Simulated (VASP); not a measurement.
# CaSnF6 (R-3) in VASP: single point with PBEsol

Aim: the single point of CaSnF6 with PBEsol.

Everything below comes from runs of VASP 6.6.1. Logs are shortened: lines on timing, memory, paths and dates and some standing lists are left out, and cuts for length are marked.

## Step 1: The crystal as given

Symmetry: R-3, No. 148, trigonal system. The conventional cell has a = 5.798 Å, b = 5.798 Å, c = 14.649 Å, α = 90.00°, β = 90.00°, γ = 120.00°. Ca (site symmetry -3) is surrounded by 6 F at 2.25 Å. Around Sn (site symmetry -3) lie 6 F at 1.97 Å. Around F (site symmetry 1) lie 1 Sn at 1.97 Å and 1 Ca at 2.25 Å.

The cell comes from a database or a generator and needn't be the stable form of this composition.

## Step 2: Single point, PBEsol

Input file INCAR:

```
SYSTEM = CaSnF6
  PREC = Accurate
  ENCUT = 520
  EDIFF = 1E-6
  ISMEAR = 0
  SIGMA = 0.1
  LREAL = .FALSE.
  LASPH = .TRUE.
  NELM = 100
  ALGO = Fast
  ISIF = 2
  LWAVE = .FALSE.
  LCHARG = .FALSE.
  GGA = PS
  NBANDS = 43
```

Input file KPOINTS:

```
regular mesh
0
G
  6 6 6
  0 0 0
```

Input file POSCAR:

```
CaSnF6
1.0
    2.8991121398      1.6738031744      4.8830704254
   -2.8991121398      1.6738031744      4.8830704254
    0.0000000000     -3.3476063487      4.8830704254
Ca Sn F
1 1 6
Direct
    0.0000000000      0.0000000000      0.0000000000
    0.5000000000      0.5000000000      0.5000000000
    0.1953712200      0.7323304200      0.3386918500
    0.7323304200      0.3386918500      0.1953712200
    0.6613081500      0.8046287800      0.2676695800
    0.2676695800      0.6613081500      0.8046287800
    0.8046287800      0.2676695800      0.6613081500
    0.3386918500      0.1953712200      0.7323304200
```

Potentials or basis: VASP PAW PBE potentials, release 64 (Ca_sv, Sn_d, F).

On the command line:

```bash
cat potpaw_PBE.64/Ca_sv/POTCAR potpaw_PBE.64/Sn_d/POTCAR potpaw_PBE.64/F/POTCAR > POTCAR
mpirun -np 1 vasp_std > vasp.out
```

OUTCAR:

```text
SYSTEM = CaSnF6
   PREC = Accurate
   ENCUT = 520
   EDIFF = 1E-6
   ISMEAR = 0
   LREAL = .FALSE.
   LASPH = .TRUE.
   NELM = 100
   ISIF = 2
   GGA = PS

 ion  position               nearest neighbor table
   1  0.000  0.000  0.000-   4 2.25   6 2.25   3 2.25   7 2.25   5 2.25   8 2.25
   2  0.500  0.500  0.500-   3 1.97   7 1.97   6 1.97   4 1.97   5 1.97   8 1.97
   3  0.195  0.732  0.339-   2 1.97   1 2.25
   4  0.732  0.339  0.195-   2 1.97   1 2.25
   5  0.661  0.805  0.268-   2 1.97   1 2.25
   6  0.268  0.661  0.805-   2 1.97   1 2.25
   7  0.805  0.268  0.661-   2 1.97   1 2.25
   8  0.339  0.195  0.732-   2 1.97   1 2.25

  LATTYP: Found a trigonal (rhomboedric) cell.
 ALAT       =     5.9203754142
 COS(alpha) =     0.5204194827

  Lattice vectors:

 A1 = (   2.8991121398,   1.6738031744,   4.8830704254)
 A2 = (  -2.8991121398,   1.6738031744,   4.8830704254)
 A3 = (   0.0000000000,  -3.3476063487,   4.8830704254)

Analysis of symmetry for initial positions (statically):
=====================================================================
 Subroutine PRICEL returns:
 Original cell was already a primitive cell.

 Routine SETGRP: Setting up the symmetry group for a
 trigonal (rhombohedral) supercell.

 Subroutine GETGRP returns: Found  6 space group operations
 (whereof  6 operations were pure point group operations)
 out of a pool of 12 trial point group operations.

The static configuration has the point symmetry S_6 .

Analysis of symmetry for dynamics (positions and initial velocities):
=====================================================================
 Subroutine PRICEL returns:
 Original cell was already a primitive cell.

 Routine SETGRP: Setting up the symmetry group for a
 trigonal (rhombohedral) supercell.

 Subroutine GETGRP returns: Found  6 space group operations
 (whereof  6 operations were pure point group operations)
 out of a pool of 12 trial point group operations.

The dynamic configuration has the point symmetry S_6 .

 Subroutine INISYM returns: Found  6 space group operations
 (whereof  6 operations are pure point group operations),
 and found     1 'primitive' translations

----------------------------------------------------------------------------------------

                                     Primitive cell

  volume of cell :     142.1719

[... 107 lines left out ...]
   ISYM   =      2    0-nonsym 1-usesym 2-fastsym
   POTIM  = 0.5000    time-step for ionic-motion
   TEBEG  =    0.0;   TEEND  =   0.0 temperature during run
   PSTRESS=    0.0 pullay stress
   NELECT =      66.0000    total number of electrons
   NUPDOWN=      -1.0000    fix difference up-down
   EMIN   =  10.00;   EMAX   =-10.00  energy-range for DOS
   EFERMI =   0.00;   METHOD = LEGACY
   ISMEAR =     0;   SIGMA  =   0.10  broadening in eV -4-tet -1-fermi 0-gaus
   EFERMI_NEDOS =   21; number of points for ismear=-14 and -15
   IALGO  =     68    algorithm
   IMIX   =      4    mixing-type and parameters
     AMIX     =   0.40;   BMIX     =  1.00
     AMIX_MAG =   1.60;   BMIX_MAG =  1.00
  volume/ion in A,a.u.               =      17.77       119.93
  Fermi-wavevector in a.u.,A,eV,Ry     =   1.267608  2.395432 21.862246  1.606830
  Thomas-Fermi vector in A             =   2.400747
   LORBIT       =      0    0 simple, 1 ext, 2 COOP (PROOUT), +10 PAW based schemes
   GGA     = PS    functional components
   LHFCALC =     F    Hartree Fock is set to
   AEXX    =    0.0000 exact exchange contribution
   IVDW    =     0    specifies the selected vdW correction
   LEPSILON=     F    determine dielectric tensor
   LRPA    =     F    only Hartree local field effects (RPA)
 non-spin polarized calculation
 RMM-DIIS sequential band-by-band and
 Gauss-broadening in eV      SIGMA  =   0.10
  energy-cutoff  :      520.00
  volume of cell :      142.17
 maximum number of plane-waves:      3870
 NGX is ok and might be reduce to    48
   NGX = 23   NGY = 23   NGZ = 23

 number of electron      65.9999993 magnetization

 Free energy of the ion-electron system (eV)
  ---------------------------------------------------
  ext. energy  EPLUGINS =         0.00000000
  ---------------------------------------------------
  free energy    TOTEN  =       -42.59963592 eV

  energy without entropy =      -42.59963592  energy(sigma->0) =      -42.59963592

 E-fermi :  -2.7218     XC(G=0):  -8.0753

 val. band max:       -3.1724916173   @ k =   0.0000   0.0000   0.0000
 cond. band min:       2.4966752837   @ k =   0.0000   0.0000   0.0000
 fundamental gap:      5.6691669010
 Fermi energy:        -2.7217557235

 k-point     1 :       0.0000    0.0000    0.0000
  band No.  band energies     occupation
      1     -38.6638      2.00000
      2     -23.7256      2.00000
      3     -23.7256      2.00000
      4     -23.3924      2.00000
      5     -23.0151      2.00000
      6     -23.0093      2.00000
[... 1093 lines left out ...]
     42       8.9293      0.00000
     43       9.8578      0.00000

 [... further k-points ...]

------------------------ aborting loop because EDIFF is reached ----------------------------------------

  FORCE on cell =-STRESS in cart. coord.  units (eV):
  Direction    XX          YY          ZZ          XY          YZ          ZX
  --------------------------------------------------------------------------------------
  -------------------------------------------------------------------------------------
  Total        0.2659149      0.2659149      0.2719831      0.0000001      0.0000000      0.0000000
  in kB        2.9966744      2.9966744      3.0650591      0.0000010      0.0000000      0.0000000
  external PRESSURE =       3.0194693 kB  Pullay stress =       0.0000000 kB

 VOLUME and BASIS-vectors are now :
 -----------------------------------------------------------------------------
  energy-cutoff  :      520.00
  volume of cell :      142.17
      direct lattice vectors                 reciprocal lattice vectors
     2.899112140  1.673803174  4.883070425     0.172466595  0.099573635  0.068263061
    -2.899112140  1.673803174  4.883070425    -0.172466595  0.099573635  0.068263061
     0.000000000 -3.347606349  4.883070425     0.000000000 -0.199147270  0.068263061

 POSITION                                       TOTAL-FORCE (eV/Angst)
 -----------------------------------------------------------------------------------
      0.00000      0.00000      0.00000         0.000000     -0.000000      0.000000
      0.00000      0.00000      7.32461         0.000000     -0.000000      0.000000
     -1.55670      0.41898      6.18389        -0.146953      0.057995     -0.113333
      1.14120      1.13865      6.18389         0.123702      0.098267     -0.113333
     -0.41550      1.55764      8.46532        -0.023251      0.156263      0.113333
     -1.14120     -1.13865      8.46532        -0.123702     -0.098267      0.113333
      1.55670     -0.41898      8.46532         0.146953     -0.057995      0.113333
      0.41550     -1.55764      6.18389         0.023251     -0.156263     -0.113333
 -----------------------------------------------------------------------------------
    total drift:                                0.000000      0.000000     -0.000000

  FREE ENERGIE OF THE ION-ELECTRON SYSTEM (eV)
  ---------------------------------------------------
  free  energy   TOTEN  =       -42.5996359208 eV

  energy  without entropy=      -42.5996359208  energy(sigma->0) =      -42.59963592
```

Wall time 8.5 min (1 thread of Intel Xeon Platinum 8488C (Sapphire Rapids), shared host); peak memory 0.46 GiB.

What came out:

| Item | Value |
| --- | --- |
| Free energy | -42.5996 eV |
| Pressure | 0.3 GPa |
| Largest force | 0.194 eV/Å |
| Band gap on the k mesh | 5.67 eV, direct |

Forces in eV/Å, atoms in the order of the input:
```
Ca   0.000  0.000  0.000
Sn   0.000  0.000  0.000
F   -0.147  0.058 -0.113
F    0.124  0.098 -0.113
F   -0.023  0.156  0.113
F   -0.124 -0.098  0.113
F    0.147 -0.058  0.113
F    0.023 -0.156 -0.113
```

Caveat: the PAW data sets were made with another functional, which shifts forces and pressure a little; spin-orbit coupling is left out, which moves the levels of the heavy elements.
